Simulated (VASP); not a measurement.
**Converging a slab model of a few sheets of MoS2**

How far does the level below the vacuum of a few sheets of MoS2 depend on the numerical settings, and how far on the functional?

Calculated with VASP 6.6.1; PBE, no spin polarisation; plane waves and PAW (S, Mo), in the first sound run; inputs show where later runs differ.

This is a report of a sequence of runs, with most program output left out.

## Step 1: The structure

The cell holds 6 atoms: 4 S and 2 Mo. Cell: a = 3.169 Å, b = 3.169 Å, c = 24.292 Å, α = 90.0°, β = 90.0°, γ = 120.0°. It derives from MoS2. a few sheets cut from a layered arrangement of the crystal. Vacuum lies along c.

As a file:

```
S Mo
1.0
     3.16900    0.00000    0.00000
    -1.58450    2.74443    0.00000
     0.00000    0.00000   24.29230
S Mo
4 2
Cartesian
  0.0000 1.8296 16.7923
  0.0000 1.8296 13.6620
  1.5845 0.9148 10.6303
  1.5845 0.9148 7.5000
  1.5845 0.9148 15.2271
  0.0000 1.8296 9.0651
```

## Step 2: The base run

The base run sets the number that all others are held against.

INCAR reads:

```
SYSTEM = MoS2
PREC = Normal
ENCUT = 350
EDIFF = 1E-06
NELM = 120
ISMEAR = 0
SIGMA = 0.05
LREAL = .FALSE.
ALGO = Normal
GGA = PE
NBANDS = 24
LASPH = .TRUE.
LORBIT = 11
LWAVE = .FALSE.
LCHARG = .FALSE.
KPAR = 4
IDIPOL = 3
LDIPOL = .TRUE.
DIPOL = 0.5 0.5 0.5
LVHAR = .TRUE.
LVACPOTAV = .TRUE.
NEDOS = 1500
```

POSCAR reads:

```
MoS2
1.0
    3.1690000000      0.0000000000      0.0000000000
   -1.5845000000      2.7444345050      0.0000000000
    0.0000000000      0.0000000000     24.2922960000
S Mo
4 2
Direct
    0.3333333330      0.6666666670      0.6912601430
    0.3333333330      0.6666666670      0.5624005240
    0.6666666670      0.3333333330      0.4375994760
    0.6666666670      0.3333333330      0.3087398570
    0.6666666670      0.3333333330      0.6268303330
    0.3333333330      0.6666666670      0.3731696670
```

KPOINTS reads:

```
Automatic mesh
0
Gamma
9 9 1
0 0 0
```

Potentials, in the order of the species: S and Mo (PBE family, release 64).

Command:

```sh
$ mpirun -np 4 vasp_std
```

The job ended after 13 s (4 MPI ranks of AMD EPYC 7R43, shared host; peak memory 0.58 GiB).

This run has no spin polarisation, although Mo can carry a moment. The gap is read on the k-mesh alone, so it is an upper bound where the band edges lie off the mesh. The data set Mo keeps the semicore shell frozen, which is cheaper and a little less accurate.

Numbers from this step:

```yaml
electronic_cycles: 23
electrons: 36
free_energy_toten: -43.55 eV
fermi_energy: 0.3388 eV
metallic: no
dipole_moment: 0, 0, 0 e·Å
vacuum_levels: 5.605, 5.605 eV
ionisation_potentials_of_the_upper_and_lower_face: 5.483, 5.483 eV
electron_affinities_of_the_upper_and_lower_face: 4.198, 4.198 eV
highest_filled_level_below_the_vacuum: 5.483 eV
gap_on_the_k_mesh: 1.285 eV
least_direct_gap_on_the_k_mesh: 1.687 eV
```

The planar average of the electrostatic potential oscillates, so the rows of the table below give means over windows of 1 Å about each position, cut where the curve ends. Its maxima inside the range that stand out by 2 % of the span (Å: eV): 8.3: -5.53, 9.9: -5.59, 12.1: 4.41, 14.4: -5.59, 15.9: -5.53. Its minima: 7.5: -14.7, 9.1: -8.90, 10.6: -14.8, 13.7: -14.8, 15.2: -8.90, 16.8: -14.7.

Zero at the Fermi level. Table of planar average of the electrostatic potential by height; means over each step:

height (Å), planar average of the electrostatic potential (eV) and a bar from the least value:
```
        0        5.3 ##############################
        1        5.3 ##############################
        2        5.3 ##############################
        3        5.3 ##############################
        4        5.3 ##############################
        5        5.2 ##############################
        6        4.6 #############################
        7       -5.8 #########
        8       -9.5 ##
        9       -8.1 #####
       10       -8.5 ####
       11       -8.1 #####
       12        3.9 ###########################
       13       -3.0 ###############
       14      -10.9 
       15       -7.8 ######
       16       -7.6 ######
       17      -10.4 #
       18        3.6 ###########################
       19        5.2 ##############################
       20        5.3 ##############################
       21        5.3 ##############################
       22        5.3 ##############################
       23        5.3 ##############################
       24        5.3 ##############################
```

Density of states in the PAW spheres, an atom over height of the layer and energy from the Fermi level.

Ten even steps from '0' (0.00 states/eV) to '9' (1.35 states/eV), each cell a mean:
```
000000
000000
000000
040040
191191
383383
333333
575575
363363
151151
374473
473374
363363
363363
121121
252252
374473
131131
000000
000000
000000
000000
```
Columns: height of the layer (Å) from 7.5 to 16.8 (not evenly spaced); rows upwards: energy from the Fermi level (eV) from -7.9 to 0.5.

Force by atom:

| atom | x (eV/Å) | y (eV/Å) | z (eV/Å) | size |
| --- | --- | --- | --- | --- |
| S1 | 0.0000 | 0.0000 | 0.0654 | 0.0654 |
| S2 | 0.0000 | 0.0000 | 0.0474 | 0.0474 |
| S3 | 0.0000 | 0.0000 | -0.0474 | 0.0474 |
| S4 | 0.0000 | 0.0000 | -0.0654 | 0.0654 |
| Mo5 | 0.0000 | 0.0000 | 0.0415 | 0.0415 |
| Mo6 | 0.0000 | 0.0000 | -0.0415 | 0.0415 |

The highest filled level lies 5.48 eV below the vacuum at the upper face.

The map of layer states is cut here 0.5 eV above the Fermi level, so it leaves out the states above that.

## Step 3: Another mesh, mesh points along a 3, k-mesh 3×3×1

The mesh decides how well the Fermi level or the band edge is found.

Changes to INCAR since step 2:

```diff
@@ -15,3 +15,3 @@
 LCHARG = .FALSE.
-KPAR = 4
+NCORE = 4
 IDIPOL = 3
@@ -21,2 +21 @@
 LVACPOTAV = .TRUE.
-NEDOS = 1500
```

POSCAR is that of step 2.

KPOINTS reads:

```
Automatic mesh
0
Gamma
3 3 1
0 0 0
```

Command:

```sh
$ mpirun -np 4 vasp_std
```

Run time: 6.8 s. Hardware: 4 MPI ranks; peak memory 0.35 GiB.

A gap read on the k-mesh alone can miss the band edges.

Numbers from this step:

- free energy (TOTEN): -43.59 eV
- Fermi energy: 0.3781 eV
- vacuum levels: 5.612, 5.612 eV
- ionisation potentials of the upper and lower face: 5.492, 5.492 eV
- electron affinities of the upper and lower face: 4.162, 4.162 eV
- highest filled level below the vacuum: 5.492 eV
- gap on the k-mesh: 1.330 eV
- least direct gap on the k-mesh: 1.651 eV

Force by atom:

| atom | x (eV/Å) | y (eV/Å) | z (eV/Å) | size |
| --- | --- | --- | --- | --- |
| S1 | 0.000 | 0.000 | -0.094 | 0.094 |
| S2 | 0.000 | 0.000 | 0.240 | 0.240 |
| S3 | 0.000 | 0.000 | -0.240 | 0.240 |
| S4 | 0.000 | 0.000 | 0.094 | 0.094 |
| Mo5 | 0.000 | 0.000 | 0.073 | 0.073 |
| Mo6 | 0.000 | 0.000 | -0.073 | 0.073 |

Against the base run its depth below the vacuum changes by +0.01 eV and the energy by -7.0 meV an atom.

## Step 4: Another mesh, mesh points along a 6, k-mesh 6×6×1

Changes to INCAR since step 3:

```diff
@@ -15,3 +15,3 @@
 LCHARG = .FALSE.
-NCORE = 4
+KPAR = 4
 IDIPOL = 3
```

POSCAR is that of step 3.

KPOINTS reads:

```
Automatic mesh
0
Gamma
6 6 1
0 0 0
```

Command:

```sh
$ mpirun -np 4 vasp_std
```

Run time: 11 s. Hardware: 4 MPI ranks; peak memory 0.57 GiB; 42 s of CPU time.

Against the base run its depth below the vacuum changes by -0.00 eV and the energy by +0.2 meV an atom.

## Step 5: Another mesh, mesh points along a 12, k-mesh 12×12×1

INCAR is that of step 4.

POSCAR is that of step 4.

KPOINTS reads:

```
Automatic mesh
0
Gamma
12 12 1
0 0 0
```

Command:

```sh
$ mpirun -np 4 vasp_std
```

The job ended after 18 s (4 MPI ranks; peak memory 0.65 GiB; 68 s of CPU time).

Against the base run its depth below the vacuum changes by -0.00 eV and the energy by -0.0 meV an atom.

## Step 6: The series together

Times are for 4 MPI ranks of AMD EPYC 7R43, shared host. Results by setting:

```csv
no.,mesh points along a,highest filled level below the vacuum (eV),energy at zero smearing (eV),time,memory (GiB)
1,3,5.492,-43.59,6.8 s,0.35
2,6,5.482,-43.55,11 s,0.57
3,12,5.483,-43.55,18 s,0.65
```

## Step 7: Another vacuum, vacuum width 5

Too little vacuum lets the faces of neighbouring images overlap, and too much only costs plane waves.

INCAR is that of step 5.

POSCAR reads:

```
MoS2
1.0
    3.1690000000      0.0000000000      0.0000000000
   -1.5845000000      2.7444345050      0.0000000000
    0.0000000000      0.0000000000     14.2922960135
S Mo
4 2
Direct
    0.3333333330      0.6666666670      0.8250805890
    0.3333333330      0.6666666670      0.6060607755
    0.6666666670      0.3333333330      0.3939392245
    0.6666666670      0.3333333330      0.1749194110
    0.6666666670      0.3333333330      0.7155706814
    0.3333333330      0.6666666670      0.2844293186
```

KPOINTS reads:

```
Automatic mesh
0
Gamma
9 9 1
0 0 0
```

Command:

```sh
$ mpirun -np 4 vasp_std
```

Elapsed: 7.8 s, on 4 MPI ranks; peak memory 0.47 GiB.

This step gave:

* electronic cycles: 15
* Fermi energy: 4.333 eV
* gap on the k-mesh: 1.264 eV
* least direct gap on the k-mesh: 1.686 eV

Force by atom:

```csv
atom,x (eV/Å),y (eV/Å),z (eV/Å),size
S1,0.0000,0.0000,0.0659,0.0659
S2,0.0000,0.0000,0.0485,0.0485
S3,0.0000,0.0000,-0.0485,0.0485
S4,0.0000,0.0000,-0.0659,0.0659
Mo5,0.0000,0.0000,0.0418,0.0418
Mo6,0.0000,0.0000,-0.0418,0.0418
```

The program found no flat vacuum in this gap and printed no vacuum level, so no level below the vacuum can be given.

## Step 8: Another vacuum, vacuum width 8

INCAR is that of step 7.

POSCAR reads:

```
MoS2
1.0
    3.1690000000      0.0000000000      0.0000000000
   -1.5845000000      2.7444345050      0.0000000000
    0.0000000000      0.0000000000     17.2922960135
S Mo
4 2
Direct
    0.3333333330      0.6666666670      0.7686831178
    0.3333333330      0.6666666670      0.5876605396
    0.6666666670      0.3333333330      0.4123394604
    0.6666666670      0.3333333330      0.2313168822
    0.6666666670      0.3333333330      0.6781718280
    0.3333333330      0.6666666670      0.3218281720
```

KPOINTS is that of step 7.

Command:

```sh
$ mpirun -np 4 vasp_std
```

Run time: 9 s. Hardware: 4 MPI ranks; peak memory 0.52 GiB.

Against the base run its depth below the vacuum changes by -0.02 eV and the energy by -0.1 meV an atom.

## Step 9: Another vacuum, vacuum width 24

INCAR is that of step 8.

POSCAR reads:

```
MoS2
1.0
    3.1690000000      0.0000000000      0.0000000000
   -1.5845000000      2.7444345050      0.0000000000
    0.0000000000      0.0000000000     33.2922960135
S Mo
4 2
Direct
    0.3333333330      0.6666666670      0.6395562506
    0.3333333330      0.6666666670      0.5455316149
    0.6666666670      0.3333333330      0.4544683851
    0.6666666670      0.3333333330      0.3604437494
    0.6666666670      0.3333333330      0.5925439324
    0.3333333330      0.6666666670      0.4074560676
```

KPOINTS is that of step 8.

Command:

```sh
$ mpirun -np 4 vasp_std
```

Elapsed: 20 s, on 4 MPI ranks; peak memory 0.74 GiB.

Against the base run its depth below the vacuum changes by +0.00 eV and the energy by +0.1 meV an atom.

## Step 10: Side by side

Times are for 4 MPI ranks of AMD EPYC 7R43, shared host. Results by setting:

| no. | vacuum width | electronic cycles | free energy (TOTEN) (eV) | pressure (GPa) | VBM (eV) | CBM (eV) | time | memory (GiB) |
| --- | --- | --- | --- | --- | --- | --- | --- | --- |
| 1 | 5 | 15 | -43.55 | 1.187 | 4.065 | 5.329 | 7.8 s | 0.47 |
| 2 | 8 | 19 | -43.55 | 0.9751 | 2.392 | 3.676 | 9 s | 0.52 |
| 3 | 24 | 25 | -43.55 | 0.5072 | -1.393 | -0.1087 | 20 s | 0.74 |

## Step 11: A lower cutoff, ENCUT 210

A lower cutoff is cheaper, and the test is whether a potential difference survives it better than the total energy.

Changes to INCAR since step 9:

```diff
@@ -2,3 +2,3 @@
 PREC = Normal
-ENCUT = 350
+ENCUT = 210
 EDIFF = 1E-06
```

POSCAR reads:

```
MoS2
1.0
    3.1690000000      0.0000000000      0.0000000000
   -1.5845000000      2.7444345050      0.0000000000
    0.0000000000      0.0000000000     24.2922960000
S Mo
4 2
Direct
    0.3333333330      0.6666666670      0.6912601430
    0.3333333330      0.6666666670      0.5624005240
    0.6666666670      0.3333333330      0.4375994760
    0.6666666670      0.3333333330      0.3087398570
    0.6666666670      0.3333333330      0.6268303330
    0.3333333330      0.6666666670      0.3731696670
```

KPOINTS is that of step 9.

Command:

```sh
$ mpirun -np 4 vasp_std
```

Elapsed: 8 s, on 4 MPI ranks; peak memory 0.42 GiB.

Numbers from this step:

| Property | Result |
| --- | --- |
| electronic cycles | 23 |
| free energy (TOTEN) | -43.38 eV |
| Fermi energy | 0.3862 eV |
| vacuum levels | 5.614, 5.614 eV |
| ionisation potentials of the upper and lower face | 5.480, 5.480 eV |
| highest filled level below the vacuum | 5.480 eV |
| gap on the k-mesh | 1.281 eV |
| least direct gap on the k-mesh | 1.691 eV |

Against the base run its depth below the vacuum changes by -0.00 eV and the energy by +28.0 meV an atom.

## Step 12: A lower cutoff, ENCUT 280

Changes to INCAR since step 11:

```diff
@@ -2,3 +2,3 @@
 PREC = Normal
-ENCUT = 210
+ENCUT = 280
 EDIFF = 1E-06
```

POSCAR is that of step 11.

KPOINTS is that of step 11.

Command:

```sh
$ mpirun -np 4 vasp_std
```

Elapsed: 10 s, on 4 MPI ranks; peak memory 0.49 GiB.

Numbers from this step:

- electronic cycles: 24
- free energy (TOTEN): -43.51 eV
- Fermi energy: 0.3827 eV
- vacuum levels: 5.605, 5.605 eV
- ionisation potentials of the upper and lower face: 5.482, 5.482 eV
- electron affinities of the upper and lower face: 4.199, 4.199 eV
- highest filled level below the vacuum: 5.482 eV
- gap on the k-mesh: 1.284 eV
- least direct gap on the k-mesh: 1.687 eV

Against the base run its depth below the vacuum changes by -0.00 eV and the energy by +7.1 meV an atom.

## Step 13: Another smearing width, SIGMA 0.02

The width trades sharpness at the Fermi level against the mesh needed.

Changes to INCAR since step 12:

```diff
@@ -2,3 +2,3 @@
 PREC = Normal
-ENCUT = 280
+ENCUT = 350
 EDIFF = 1E-06
@@ -6,3 +6,3 @@
 ISMEAR = 0
-SIGMA = 0.05
+SIGMA = 0.02
 LREAL = .FALSE.
```

POSCAR is that of step 12.

KPOINTS is that of step 12.

Command:

```sh
$ mpirun -np 4 vasp_std
```

Wall time 13 s (4 MPI ranks); peak memory 0.58 GiB.

This step gave:

- electronic cycles: 23
- free energy (TOTEN): -43.55 eV
- Fermi energy: 0.256 eV
- ionisation potentials of the upper and lower face: 5.483, 5.483 eV
- electron affinities of the upper and lower face: 4.198, 4.198 eV
- highest filled level below the vacuum: 5.483 eV
- gap on the k-mesh: 1.285 eV

Against the base run its depth below the vacuum changes by +0.00 eV and the energy by +0.0 meV an atom.

## Step 14: Another smearing width, SIGMA 0.4

Changes to INCAR since step 13:

```diff
@@ -6,3 +6,3 @@
 ISMEAR = 0
-SIGMA = 0.02
+SIGMA = 0.4
 LREAL = .FALSE.
```

POSCAR is that of step 13.

KPOINTS is that of step 13.

Command:

```sh
$ mpirun -np 4 vasp_std
```

Elapsed: 13 s, on 4 MPI ranks; peak memory 0.62 GiB; 51 s of CPU time.

Numbers from this step:

* energy at zero smearing: -43.55 eV
* Fermi energy: 0.6601 eV

Against the base run its depth below the vacuum changes by +0.00 eV and the energy by +0.1 meV an atom.

## Step 15: Another level, functional LDA, disp none

This step: LDA, no spin polarisation; plane waves and PAW (S, Mo) (VASP 6.6.1).

Beside the numerical settings stands the choice of exchange and correlation.

Changes to INCAR since step 14:

```diff
@@ -6,6 +6,6 @@
 ISMEAR = 0
-SIGMA = 0.4
+SIGMA = 0.05
 LREAL = .FALSE.
 ALGO = Normal
-GGA = PE
+GGA = CA
 NBANDS = 24
```

POSCAR is that of step 14.

KPOINTS is that of step 14.

Command:

```sh
$ mpirun -np 4 vasp_std
```

Run time: 10 s. Hardware: 4 MPI ranks; peak memory 0.51 GiB.

The PAW data sets were made with PBE, though LDA sets exist; this is a small mismatch.

This step gave:

```yaml
free_energy_toten: -48.86 eV
fermi_energy: 0.1455 eV
vacuum_levels: 5.624, 5.624 eV
ionisation_potentials_of_the_upper_and_lower_face: 5.700, 5.700 eV
electron_affinities_of_the_upper_and_lower_face: 4.445, 4.445 eV
highest_filled_level_below_the_vacuum: 5.700 eV
gap_on_the_k_mesh: 1.256 eV
least_direct_gap_on_the_k_mesh: 1.695 eV
```

Force by atom:

```csv
atom,x (eV/Å),y (eV/Å),z (eV/Å),size
S1,0.000,0.000,-0.437,0.437
S2,0.000,0.000,0.357,0.357
S3,0.000,0.000,-0.357,0.357
S4,0.000,0.000,0.437,0.437
Mo5,0.000,0.000,0.033,0.033
Mo6,0.000,0.000,-0.033,0.033
```

Against the base run its depth below the vacuum changes by +0.22 eV.

## Step 16: Another level, functional PBEsol, disp none

This step: PBEsol, no spin polarisation; plane waves and PAW (S, Mo) (VASP 6.6.1).

Changes to INCAR since step 15:

```diff
@@ -9,3 +9,3 @@
 ALGO = Normal
-GGA = CA
+GGA = PS
 NBANDS = 24
```

POSCAR is that of step 15.

KPOINTS is that of step 15.

Command:

```sh
$ mpirun -np 4 vasp_std
```

Wall time 14 s (4 MPI ranks); peak memory 0.61 GiB; 52 s of CPU time.

The PAW data sets were made with PBE, which is usual practice but a small mismatch for other functionals.

Against the base run its depth below the vacuum changes by +0.02 eV.

[end of part 1 of 2]

[Lines on the potential files, build, host, timing and source positions are cut from VASP's logs without a mark.]

[Logs are printed without paths, hosts, clocks, repeated set-up lines and the standing remarks that a program may print on its own settings, such as how far it seeks lower states.]

[Hosts, paths, dates, database ids (printed as entryN), source tags and the programs' standing remarks are cut or masked in the printed files.]

[Runs that stopped without an error message from VASP are left out.]

[In band tables of VASP the shares of atoms and orbitals are scaled to a sum of 1 inside the atoms' spheres.]
